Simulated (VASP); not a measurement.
# Si (I4_1/amd) in VASP: a series of runs

One crystal, Si, is run at these levels: PBEsol; tasks: single point.

All numbers are computed with VASP 6.6.1; they aren't measurements. Logs are shortened: lines on timing, memory, paths and dates and some standing lists are left out, and cuts for length are marked.

## (1) Starting point

The structure is tetragonal, space group I4_1/amd (No. 141). The conventional cell has a = 4.784 Å, b = 4.784 Å, c = 2.625 Å, α = 90.00°, β = 90.00°, γ = 90.00°. Si (site symmetry -4m2) has 6 Si at 2.48 to 2.62 Å as nearest neighbours.

This isn't the form of Si at room conditions, which is diamond.

## (2) Single point, PBEsol (cell and atoms relaxed by PAW)

Input file INCAR:

```
PREC = Accurate ; ENCUT = 520
EDIFF = 1E-7 ; ISMEAR = -1
SIGMA = 0.08 ; LREAL = False
LASPH = True ; NELM = 100
ALGO = Normal ; ISIF = 2
LWAVE = False ; LCHARG = False
GGA = PS ; NBANDS = 11
```

Input file KPOINTS:

```
regular mesh
0
Gamma
  16 16 16
```

Input file POSCAR:

```
Si
1.0
   -2.3922057719      2.3922057719      1.3123983880
    2.3922057719     -2.3922057719      1.3123983880
    2.3922057719      2.3922057719     -1.3123983880
Si
2
Direct
    0.2500000000      0.7500000000      0.5000000000
    0.5000000000      0.5000000000      0.0000000000
```

Potentials or basis: VASP PAW PBE potentials, release 64 (Si).

The run is started by

```
$ cat potpaw_PBE.64/Si/POTCAR > POTCAR
$ mpirun -np 1 vasp_std > vasp.out
```

OUTCAR:

```text
PREC = Accurate
   ENCUT = 520
   EDIFF = 1E-7
   ISMEAR = -1
   LREAL = False
   LASPH = True
   NELM = 100
   ISIF = 2
   GGA = PS

 ion  position               nearest neighbor table
   1  0.250  0.750  0.500-   2 2.48   2 2.48   2 2.48   2 2.48   2 3.10   2 3.10   2 3.10   2 3.10

   2  0.500  0.500  0.000-   1 2.48   1 2.48   1 2.48   1 2.48   1 3.10   1 3.10   1 3.10   1 3.10

  LATTYP: Found a body centered tetragonal cell.
 ALAT       =     4.7844115438
 C/A-ratio  =     0.5486143389

  Lattice vectors:

 A1 = (  -2.3922057719,   2.3922057719,   1.3123983880)
 A2 = (   2.3922057719,  -2.3922057719,   1.3123983880)
 A3 = (   2.3922057719,   2.3922057719,  -1.3123983880)

Analysis of symmetry for initial positions (statically):
=====================================================================
 Subroutine PRICEL returns:
 Original cell was already a primitive cell.

 Routine SETGRP: Setting up the symmetry group for a
 body centered tetragonal supercell.

 Subroutine GETGRP returns: Found 16 space group operations
 (whereof  8 operations were pure point group operations)
 out of a pool of 16 trial point group operations.

The static configuration has the point symmetry D_2d.
 The point group associated with its full space group is D_4h.

Analysis of symmetry for dynamics (positions and initial velocities):
=====================================================================
 Subroutine PRICEL returns:
 Original cell was already a primitive cell.

 Routine SETGRP: Setting up the symmetry group for a
 body centered tetragonal supercell.

 Subroutine GETGRP returns: Found 16 space group operations
 (whereof  8 operations were pure point group operations)
 out of a pool of 16 trial point group operations.

The dynamic configuration has the point symmetry D_2d.
 The point group associated with its full space group is D_4h.

 Subroutine INISYM returns: Found 16 space group operations
 (whereof  8 operations are pure point group operations),
 and found     1 'primitive' translations

----------------------------------------------------------------------------------------

                                     Primitive cell

  volume of cell :      30.0416

  direct lattice vectors                    reciprocal lattice vectors
    -2.392205772  2.392205772  1.312398388     0.000000000  0.209012120  0.380981876
     2.392205772 -2.392205772  1.312398388     0.209012120  0.000000000  0.380981876
     2.392205772  2.392205772 -1.312398388     0.209012120  0.209012120  0.000000000

  length of vectors
     3.628730693  3.628730693  3.628730693     0.434549487  0.434549487  0.295587775

  position of ions in fractional coordinates (direct lattice)
     0.250000000  0.750000000  0.500000000
     0.500000000  0.500000000  0.000000000

  ion indices of the primitive-cell ions
   primitive index   ion index
                 1           1
                 2           2

----------------------------------------------------------------------------------------

 KPOINTS: regular mesh

Automatic generation of k-mesh.
 Grid dimensions read from file:
 generate k-points for:   16   16   16

 Generating k-lattice:

  Cartesian coordinates                     Fractional coordinates (reciprocal lattice)
     0.000000000  0.013063258  0.023811367     0.062500000  0.000000000  0.000000000
     0.013063258  0.000000000  0.023811367     0.000000000  0.062500000  0.000000000
     0.013063258  0.013063258  0.000000000     0.000000000  0.000000000  0.062500000

  Length of vectors
     0.027159343  0.027159343  0.018474236

  Shift w.r.t. Gamma in fractional coordinates (k-lattice)
     0.000000000  0.000000000  0.000000000

 Subroutine IBZKPT returns following result:
 ===========================================

 Found    349 irreducible k-points:

 Following reciprocal coordinates:
            Coordinates               Weight
  0.000000  0.000000  0.000000      1.000000
  0.062500  0.000000  0.000000      8.000000
  0.125000  0.000000  0.000000      8.000000
  0.187500  0.000000 -0.000000      8.000000
  0.250000  0.000000  0.000000      8.000000
  0.312500  0.000000 -0.000000      8.000000
[... 16 lines left out ...]
 -0.125000  0.062500  0.000000     16.000000
 -0.062500  0.062500  0.000000      4.000000
 [... further k-points ...]
   k-points           NKPTS =    349   k-points in BZ     NKDIM =    349   number of bands    NBANDS=     11
   number of dos      NEDOS =    301   number of ions     NIONS =      2
   total plane-waves  NPLWV =  21952
   dimension x,y,z NGX =    28 NGY =   28 NGZ =   28
   dimension x,y,z NGXF=    56 NGYF=   56 NGZF=   56
   ions per type =               2
   NGX,Y,Z   is equivalent  to a cutoff of  12.83, 12.83, 12.83 a.u.
   NGXF,Y,Z  is equivalent  to a cutoff of  25.66, 25.66, 25.66 a.u.
 SYSTEM =  unknown system
   PREC   = accura    normal or accurate (medium, high low for compatibility)
   ISTART =      0    job   : 0-new  1-cont  2-samecut
   ICHARG =      2    charge: 1-file 2-atom 10-const
   ISPIN  =      1    spin polarized calculation?
   LNONCOLLINEAR =      F non collinear calculations
   LSORBIT =      F    spin-orbit coupling
   LASPH  =      T    aspherical Exc in radial PAW
   ENCUT  =  520.0 eV  38.22 Ry    6.18 a.u.   6.75  6.75  6.75*2*pi/ulx,y,z
   NELM   =    100;   NELMIN=  2; NELMDL= -5     # of ELM steps
   EDIFF  = 0.1E-06   stopping-criterion for ELM
   LREAL  =      F    real-space projection
   EDIFFG = 0.1E-05   stopping-criterion for IOM
   NSW    =      0    number of steps for IOM
   IBRION =     -1    ionic relax: 0-MD 1-quasi-New 2-CG
   NFREE  =      0    steps in history (QN), initial steepest desc. (CG)
   ISIF   =      2    stress and relaxation
   ISYM   =      2    0-nonsym 1-usesym 2-fastsym
   POTIM  = 0.5000    time-step for ionic-motion
   TEBEG  =    0.0;   TEEND  =   0.0 temperature during run
   PSTRESS=    0.0 pullay stress
   NELECT =       8.0000    total number of electrons
   NUPDOWN=      -1.0000    fix difference up-down
   EMIN   =  10.00;   EMAX   =-10.00  energy-range for DOS
   EFERMI =   0.00;   METHOD = LEGACY
   ISMEAR =    -1;   SIGMA  =   0.08  broadening in eV -4-tet -1-fermi 0-gaus
   EFERMI_NEDOS =   21; number of points for ismear=-14 and -15
   IALGO  =     38    algorithm
   IMIX   =      4    mixing-type and parameters
     AMIX     =   0.40;   BMIX     =  1.00
     AMIX_MAG =   1.60;   BMIX_MAG =  1.00
  volume/ion in A,a.u.               =      15.02       101.37
  Fermi-wavevector in a.u.,A,eV,Ry     =   1.053248  1.990350 15.093365  1.109331
  Thomas-Fermi vector in A             =   2.188362
   LORBIT       =      0    0 simple, 1 ext, 2 COOP (PROOUT), +10 PAW based schemes
   GGA     = PS    functional components
   LHFCALC =     F    Hartree Fock is set to
   AEXX    =    0.0000 exact exchange contribution
   IVDW    =     0    specifies the selected vdW correction
   LEPSILON=     F    determine dielectric tensor
   LRPA    =     F    only Hartree local field effects (RPA)
 non-spin polarized calculation
  energy-cutoff  :      520.00
  volume of cell :       30.04
 maximum number of plane-waves:       821
   NGX = 13   NGY = 13   NGZ = 13

 number of electron       7.9999999 magnetization

 Free energy of the ion-electron system (eV)
  ---------------------------------------------------
  ext. energy  EPLUGINS =         0.00000000
  ---------------------------------------------------
  free energy    TOTEN  =       -11.12615732 eV

  energy without entropy =      -11.10924161  energy(sigma->0) =      -11.11769947

 E-fermi :   9.2877     XC(G=0): -11.0308

 val. band max:        9.2870409460   @ k =  -0.1250   0.5000   0.1250
 cond. band min:       9.2962357261   @ k =   0.3750   0.3750   0.0625
 fundamental gap:      0.0091947801
 Fermi energy:         9.2876695598

 k-point     1 :       0.0000    0.0000    0.0000
  band No.  band energies     occupation
      1      -4.5830      2.00000
      2       6.7374      2.00000
      3       6.7374      2.00000
      4       7.2227      2.00000
      5      10.7231      0.00000
      6      16.9537      0.00000
      7      18.2250      0.00000
      8      18.2250      0.00000
      9      18.8187      0.00000
     10      19.4680      0.00000
     11      20.0337      0.00000

 k-point     2 :       0.0625    0.0000    0.0000
  band No.  band energies     occupation
      1      -4.4766      2.00000
      2       6.3013      2.00000
      3       6.6887      2.00000
      4       7.8411      2.00000
      5      10.9676      0.00000
      6      16.2814      0.00000
      7      17.2495      0.00000
      8      18.1109      0.00000
      9      18.1507      0.00000
     10      19.4116      0.00000
     11      20.8264      0.00000

 k-point     3 :       0.1250    0.0000    0.0000
  band No.  band energies     occupation
      1      -4.1580      2.00000
      2       5.8722      2.00000
      3       6.5936      2.00000
      4       8.8010      1.99545
      5      11.6430      0.00000
      6      14.8482      0.00000
      7      15.3066      0.00000
      8      17.1897      0.00000
      9      17.4724      0.00000
     10      18.6586      0.00000
     11      20.3980      0.00000

 k-point     4 :       0.1875    0.0000   -0.0000
  band No.  band energies     occupation
      1      -3.6283      2.00000
      2       5.6248      2.00000
      3       6.5419      2.00000
      4       9.8126      0.00282
      5      12.6180      0.00000
      6      12.8757      0.00000
      7      13.6749      0.00000
      8      16.1359      0.00000
      9      16.1651      0.00000
     10      17.7151      0.00000
     11      20.2772      0.00000
[... 239 lines left out ...]
 k-point    22 :      -0.1875    0.0625    0.0000
  band No.  band energies     occupation
      1      -4.0112      2.00000
      2       4.9057      2.00000
      3       6.5405      2.00000
      4       9.4841      0.15808
      5      12.4408      0.00000
      6      14.2208      0.00000
      7      14.9449      0.00000
      8      16.7108      0.00000
      9      17.5191      0.00000
     10      18.9978      0.00000
     11      20.4174      0.00000

 k-point    23 :      -0.1250    0.0625    0.0000
  band No.  band energies     occupation
      1      -4.3786      2.00000
      2       5.2780      2.00000
      3       6.6988      2.00000
      4       8.5639      1.99976
      5      11.5922      0.00000
      6      15.4301      0.00000
      7      16.9768      0.00000
      8      17.7701      0.00000
      9      18.2861      0.00000
     10      19.7283      0.00000
     11      20.8371      0.00000

 k-point    24 :      -0.0625    0.0625    0.0000
  band No.  band energies     occupation
      1      -4.5340      2.00000
      2       5.8078      2.00000
      3       6.7819      2.00000
      4       7.9429      2.00000
      5      11.0576      0.00000
      6      16.2561      0.00000
      7      17.8460      0.00000
      8      18.7589      0.00000
      9      18.7638      0.00000
     10      19.5845      0.00000
     11      20.1072      0.00000

 [... further k-points ...]
[... 5 lines left out ...]
  --------------------------------------------------------------------------------------
  -------------------------------------------------------------------------------------
  Total        0.0310320      0.0310320      0.0229363      0.0000000      0.0000000      0.0000000
  in kB        1.6549974      1.6549974      1.2232363      0.0000000      0.0000000      0.0000000
  external PRESSURE =       1.5110770 kB  Pullay stress =       0.0000000 kB

 VOLUME and BASIS-vectors are now :
 -----------------------------------------------------------------------------
  energy-cutoff  :      520.00
  volume of cell :       30.04
      direct lattice vectors                 reciprocal lattice vectors
    -2.392205772  2.392205772  1.312398388     0.000000000  0.209012120  0.380981876
     2.392205772 -2.392205772  1.312398388     0.209012120  0.000000000  0.380981876
     2.392205772  2.392205772 -1.312398388     0.209012120  0.209012120  0.000000000

 POSITION                                       TOTAL-FORCE (eV/Angst)
 -----------------------------------------------------------------------------------
      2.39221      0.00000      0.65620         0.000000     -0.000000      0.000000
      0.00000      0.00000      1.31240        -0.000000      0.000000     -0.000000
 -----------------------------------------------------------------------------------
    total drift:                                0.000000      0.000000      0.000000

  FREE ENERGIE OF THE ION-ELECTRON SYSTEM (eV)
  ---------------------------------------------------
  free  energy   TOTEN  =       -11.1261573180 eV

  energy  without entropy=      -11.1092416147  energy(sigma->0) =      -11.11769947
```

Wall time 55 s (1 thread of AMD EPYC 9R45 (Zen 5), shared host); peak memory 0.19 GiB.

Results:

* Free energy: -11.1262 eV
* Pressure: 0.2 GPa
* Band gap on the k mesh: none (metal or under the smearing width)

Caveat: the PAW data sets were made with another functional, which shifts forces and pressure a little.

## (3) Single point, PBEsol

Input file INCAR:

```
PREC = Accurate ; ENCUT = 520
EDIFF = 1E-6 ; ISMEAR = -1
SIGMA = 0.08 ; LREAL = F
LASPH = T ; NELM = 80
ALGO = Normal ; ISIF = 2
LWAVE = F ; LCHARG = T
GGA = PS ; LELF = T
LVHAR = T ; NBANDS = 11
```

Input file KPOINTS:

```
Automatic mesh
0
Gamma
  16 16 16
```

Input file POSCAR:

```
Si
1.0
   -2.3922057720      2.3922057720      1.3123983880
    2.3922057720     -2.3922057720      1.3123983880
    2.3922057720      2.3922057720     -1.3123983880
Si
2
Direct
    0.2500000000      0.7500000000      0.5000000000
    0.5000000000      0.5000000000      0.0000000000
```

Potentials or basis: VASP PAW PBE potentials, release 64 (Si).

The run is started by

```
$ cat potpaw_PBE.64/Si/POTCAR > POTCAR
$ mpirun -np 1 vasp_std > vasp.out
```

Run time: 53 s. Hardware: 1 thread of AMD EPYC 9R45 (Zen 5), shared host; peak memory 0.19 GiB.

Results (log left out):

| Quantity | Value |
| --- | --- |
| Free energy | -11.1262 eV |
| Pressure | 0.1 GPa |
| Band gap on the k mesh | none (metal or under the smearing width) |

Levels at points of the mesh, in eV from the Fermi level:
```
           k point  band 1  band 2  band 3  band 4  band 5  band 6  band 7  band 8
(0.00, 0.00, 0.00)  -13.87   -2.55   -2.55   -2.06    1.44    7.67    8.94    8.94
(0.50, 0.00, 0.00)   -7.56   -6.81   -2.17   -1.70   -1.49    1.05    4.52    5.48
(0.50, 0.50, 0.00)  -10.76  -10.76    0.28    0.28    2.48    2.48    8.56    8.56
(0.50, 0.50, 0.50)   -8.37   -8.37   -6.89   -6.89    5.99    5.99   13.01   13.01
```

Caveat: the PAW data sets were made with another functional, which shifts forces and pressure a little.
